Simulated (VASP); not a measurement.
# In4Te5 in VASP: a series of runs

The runs below take In4Te5 through single point, with PBE.

All numbers are computed with VASP 6.6.1; they aren't measurements. Logs are shortened: lines on timing, memory, paths and dates and some standing lists are left out, and cuts for length are marked.

## (1) The slab as given

The cell holds a slab with vacuum, 9 atoms: a = 4.474 Å, b = 6.449 Å, c = 15.324 Å, α = 90.00°, β = 90.00°, γ = 90.00°.

## (2) Single point, PBE

INCAR reads:

```
  PREC = Accurate
  ENCUT = 400
  EDIFF = 1E-7
  ISMEAR = 1
  SIGMA = 0.1
  LREAL = False
  LASPH = True
  NELM = 120
  ALGO = Normal
  ISIF = 2
  LWAVE = False
  LCHARG = False
  GGA = PE
  NBANDS = 58
  LVHAR = True
  LVACPOTAV = True
  IDIPOL = 3
```

KPOINTS reads:

```
regular mesh
0
Gamma
  9 7 1
```

POSCAR reads:

```
In4Te5
1.0
    4.4741830000      0.0000000000      0.0000000000
    0.0000000000      6.4487166250      0.0000000000
    0.0000000000      0.0000000000     15.3237846624
Te In
5 4
Direct
    0.5000000000      0.5234335000      0.1957740902
    0.0000000000      0.0234335000      0.3665543918
    0.5000000000      0.4731835000      0.5000000000
    0.0000000000      0.0234335000      0.6334456082
    0.5000000000      0.5234335000      0.8042259098
    0.0000000000      0.2400540000      0.2035274411
    0.5000000000      0.7400540000      0.3588010409
    0.5000000000      0.7400540000      0.6411989591
    0.0000000000      0.2400540000      0.7964725589
```

Potentials or basis: VASP PAW PBE potentials, release 64 (Te, In_d).

On the command line:

```
$ cat potpaw_PBE.64/Te/POTCAR potpaw_PBE.64/In_d/POTCAR > POTCAR
$ mpirun -np 1 vasp_std > vasp.out
```

OUTCAR:

```text
PREC = Accurate
   ENCUT = 400
   EDIFF = 1E-7
   ISMEAR = 1
   LREAL = False
   LASPH = True
   NELM = 120
   ISIF = 2
   GGA = PE

 Found     20 irreducible k-points:

 Following reciprocal coordinates:
            Coordinates               Weight
  0.000000  0.000000  0.000000      1.000000
  0.111111  0.000000  0.000000      2.000000
  0.222222  0.000000  0.000000      2.000000
  0.333333  0.000000  0.000000      2.000000
  0.444444  0.000000  0.000000      2.000000
  0.000000  0.142857  0.000000      2.000000
   k-points           NKPTS =     20   k-points in BZ     NKDIM =     20   number of bands    NBANDS=     58
   number of dos      NEDOS =    301   number of ions     NIONS =      9
   total plane-waves  NPLWV = 126000
   dimension x,y,z NGX =    30 NGY =   42 NGZ =  100
   dimension x,y,z NGXF=    60 NGYF=   84 NGZF=  200
   ions per type =               5   4
   NGX,Y,Z   is equivalent  to a cutoff of  11.15, 10.83, 10.85 a.u.
   NGXF,Y,Z  is equivalent  to a cutoff of  22.29, 21.65, 21.70 a.u.
 SYSTEM =  unknown system
   PREC   = accura    normal or accurate (medium, high low for compatibility)
   ISTART =      0    job   : 0-new  1-cont  2-samecut
   ICHARG =      2    charge: 1-file 2-atom 10-const
   ISPIN  =      1    spin polarized calculation?
   LNONCOLLINEAR =      F non collinear calculations
   LSORBIT =      F    spin-orbit coupling
   LASPH  =      T    aspherical Exc in radial PAW
   ENCUT  =  400.0 eV  29.40 Ry    5.42 a.u.   7.30 10.52 24.99*2*pi/ulx,y,z
   NELM   =    120;   NELMIN=  2; NELMDL= -5     # of ELM steps
   EDIFF  = 0.1E-06   stopping-criterion for ELM
   LREAL  =      F    real-space projection
   EDIFFG = 0.1E-05   stopping-criterion for IOM
   NSW    =      0    number of steps for IOM
   IBRION =     -1    ionic relax: 0-MD 1-quasi-New 2-CG
   NFREE  =      0    steps in history (QN), initial steepest desc. (CG)
   ISIF   =      2    stress and relaxation
   ISYM   =      2    0-nonsym 1-usesym 2-fastsym
   POTIM  = 0.5000    time-step for ionic-motion
   TEBEG  =    0.0;   TEEND  =   0.0 temperature during run
   PSTRESS=    0.0 pullay stress
   NELECT =      82.0000    total number of electrons
   NUPDOWN=      -1.0000    fix difference up-down
   EMIN   =  10.00;   EMAX   =-10.00  energy-range for DOS
   EFERMI =   0.00;   METHOD = LEGACY
   ISMEAR =     1;   SIGMA  =   0.10  broadening in eV -4-tet -1-fermi 0-gaus
   EFERMI_NEDOS =   21; number of points for ismear=-14 and -15
   IALGO  =     38    algorithm
   IMIX   =      4    mixing-type and parameters
     AMIX     =   0.40;   BMIX     =  1.00
     AMIX_MAG =   1.60;   BMIX_MAG =  1.00
  volume/ion in A,a.u.               =      49.13       331.52
  Fermi-wavevector in a.u.,A,eV,Ry     =   0.933602  1.764252 11.859010  0.871613
  Thomas-Fermi vector in A             =   2.060320
   LORBIT       =      0    0 simple, 1 ext, 2 COOP (PROOUT), +10 PAW based schemes
   GGA     = PE    functional components
   LHFCALC =     F    Hartree Fock is set to
   AEXX    =    0.0000 exact exchange contribution
   IVDW    =     0    specifies the selected vdW correction
   LEPSILON=     F    determine dielectric tensor
   LRPA    =     F    only Hartree local field effects (RPA)
 non-spin polarized calculation
 Methfessel and Paxton  Order N= 1 SIGMA  =   0.10
  energy-cutoff  :      400.00
  volume of cell :      442.13
 maximum number of plane-waves:      8062
 NGX is ok and might be reduce to    30
   NGX = 15   NGY = 21   NGZ = 49

 number of electron      82.0000020 magnetization

 Free energy of the ion-electron system (eV)
  ---------------------------------------------------
  ext. energy  EPLUGINS =         0.00000000
  ---------------------------------------------------
  free energy    TOTEN  =       -27.21221709 eV

  energy without entropy =      -27.21735211  energy(sigma->0) =      -27.21392876

 E-fermi :   2.2762     XC(G=0):  -6.9770

 val. band max:        2.2397909035   @ k =   0.1111   0.2857   0.0000
 cond. band min:       2.2984129097   @ k =   0.0000   0.0000   0.0000
 fundamental gap:      0.0586220063
 Fermi energy:         2.2762397880

 k-point     1 :       0.0000    0.0000    0.0000
  band No.  band energies     occupation
      1     -12.6069      2.00000
      2     -12.5838      2.00000
      3     -12.5783      2.00000
      4     -12.5397      2.00000
      5     -12.5376      2.00000
      6     -12.5365      2.00000
[... 45 lines left out ...]
     52       6.1411      0.00000
     53       6.5569      0.00000

 k-point     2 :       0.1111    0.0000    0.0000
  band No.  band energies     occupation
      1     -12.6057      2.00000
      2     -12.5841      2.00000
      3     -12.5791      2.00000
      4     -12.5471      2.00000
      5     -12.5417      2.00000
      6     -12.5308      2.00000
[... 45 lines left out ...]
     52       6.3584      0.00000
     53       6.5058      0.00000
[... 166 lines left out ...]
     52       6.4868      0.00000
     53       6.5824      0.00000

 k-point     6 :       0.0000    0.1429    0.0000
  band No.  band energies     occupation
      1     -12.6074      2.00000
      2     -12.5830      2.00000
      3     -12.5774      2.00000
      4     -12.5400      2.00000
      5     -12.5376      2.00000
      6     -12.5365      2.00000
[... 45 lines left out ...]
     52       6.2094      0.00000
     53       6.6123      0.00000

 [... further k-points ...]

 [bands above 53 left out]

------------------------ aborting loop because EDIFF is reached ----------------------------------------

 dipolmoment           0.000000      0.000000     -0.000000 electrons x Angstroem

  FORCE on cell =-STRESS in cart. coord.  units (eV):
  Direction    XX          YY          ZZ          XY          YZ          ZX
  --------------------------------------------------------------------------------------
  -------------------------------------------------------------------------------------
  Total        1.4277806      1.5233374     -0.3384716      0.0000000      0.0000000      0.0000000
  in kB        5.1739112      5.5201846     -1.2265345      0.0000000      0.0000000      0.0000000
  external PRESSURE =       3.1558537 kB  Pullay stress =       0.0000000 kB

 VOLUME and BASIS-vectors are now :
 -----------------------------------------------------------------------------
  energy-cutoff  :      400.00
  volume of cell :      442.13
      direct lattice vectors                 reciprocal lattice vectors
     4.474183000  0.000000000  0.000000000     0.223504492  0.000000000  0.000000000
     0.000000000  6.448716625  0.000000000     0.000000000  0.155069614  0.000000000
     0.000000000  0.000000000 15.323784662     0.000000000  0.000000000  0.065258030

 POSITION                                       TOTAL-FORCE (eV/Angst)
 -----------------------------------------------------------------------------------
      2.23709      3.37547      3.00000        -0.000000      0.324603     -0.032118
      0.00000      0.15112      5.61700        -0.000000     -0.029587      0.515962
      2.23709      3.05143      7.66189        -0.000000     -0.152528      0.000000
      0.00000      0.15112      9.70678        -0.000000     -0.029587     -0.515962
      2.23709      3.37547     12.32378        -0.000000      0.324603      0.032118
      0.00000      1.54804      3.11881        -0.000000     -0.216836     -0.287666
      2.23709      4.77240      5.49819         0.000000     -0.001915      0.038431
      2.23709      4.77240      9.82559         0.000000     -0.001915     -0.038431
      0.00000      1.54804     12.20497        -0.000000     -0.216836      0.287666
 -----------------------------------------------------------------------------------
    total drift:                                0.000000     -0.001914      0.000012

  FREE ENERGIE OF THE ION-ELECTRON SYSTEM (eV)
  ---------------------------------------------------
  free  energy   TOTEN  =       -27.2122170887 eV

  energy  without entropy=      -27.2173521129  energy(sigma->0) =      -27.21392876
```

stdout:

```text
POSCAR found type information on POSCAR TeIn
 POSCAR found :  2 types and       9 ions
 scaLAPACK will be used
 LDA part: xc-table for (Slater+PW92), standard interpolation
 POSCAR, INCAR and KPOINTS ok, starting setup
 FFT: planning ... GRIDC
 FFT: planning ... GRID_SOFT
 FFT: planning ... GRID
 WAVECAR not read
 entering main loop
```

Run time: 4.9 min. Hardware: 1 thread of AMD EPYC 9R45 (Zen 5), shared host; peak memory 0.44 GiB.

These settings aren't checked as converged: the numbers below hold their error.

Results:

```yaml
Free_energy: -27.2122 eV
Largest_force: 0.517 eV/Å
Band_gap_on_the_k_mesh: none (metal or under the smearing width)
```

## (3) Single point, PBE

This run uses another cell than the first one, of 68.36 Å³/atom, 1.392 times its volume.

INCAR reads:

```
  PREC = Accurate
  ENCUT = 300
  EDIFF = 1E-7
  ISMEAR = 1
  SIGMA = 0.1
  LREAL = False
  LASPH = True
  NELM = 120
  ALGO = Normal
  ISIF = 2
  LWAVE = False
  LCHARG = False
  LDIPOL = True
  IDIPOL = 3
  DIPOL = 0.5 0.5 0.500
  GGA = PE
  NBANDS = 58
  LVHAR = True
  LVACPOTAV = True
```

KPOINTS is that of step 2.

POSCAR reads:

```
In4Te5
1.0
    4.4741830000      0.0000000000      0.0000000000
    0.0000000000      6.4487166250      0.0000000000
    0.0000000000      0.0000000000     21.3237846624
Te In
5 4
Direct
    0.5000000000      0.5234335000      0.2813759422
    0.0000000000      0.0234335000      0.4041027756
    0.5000000000      0.4731835000      0.5000000000
    0.0000000000      0.0234335000      0.5958972244
    0.5000000000      0.5234335000      0.7186240578
    0.0000000000      0.2400540000      0.2869476867
    0.5000000000      0.7400540000      0.3985310310
    0.5000000000      0.7400540000      0.6014689690
    0.0000000000      0.2400540000      0.7130523133
```

Potentials or basis: VASP PAW PBE potentials, release 64 (Te, In_d).

On the command line:

```
$ cat potpaw_PBE.64/Te/POTCAR potpaw_PBE.64/In_d/POTCAR > POTCAR
$ mpirun -np 1 vasp_std > vasp.out
```

Wall time 6.1 min (1 thread of AMD EPYC 9R45 (Zen 5), shared host); peak memory 0.45 GiB.

The run converged, but some of its settings lie outside the range that counts as converged, so its numbers aren't taken as properties of the slab.

Results:

| Item | Value |
| --- | --- |
| Free energy | -27.1553 eV |
| Largest force | 0.548 eV/Å |
| Band gap on the k mesh | none (metal or under the smearing width) |
| Work function of the upper face | 4.33 eV |
| Work function of the lower face | 4.33 eV |

(Part 1 of 3 ends here.)
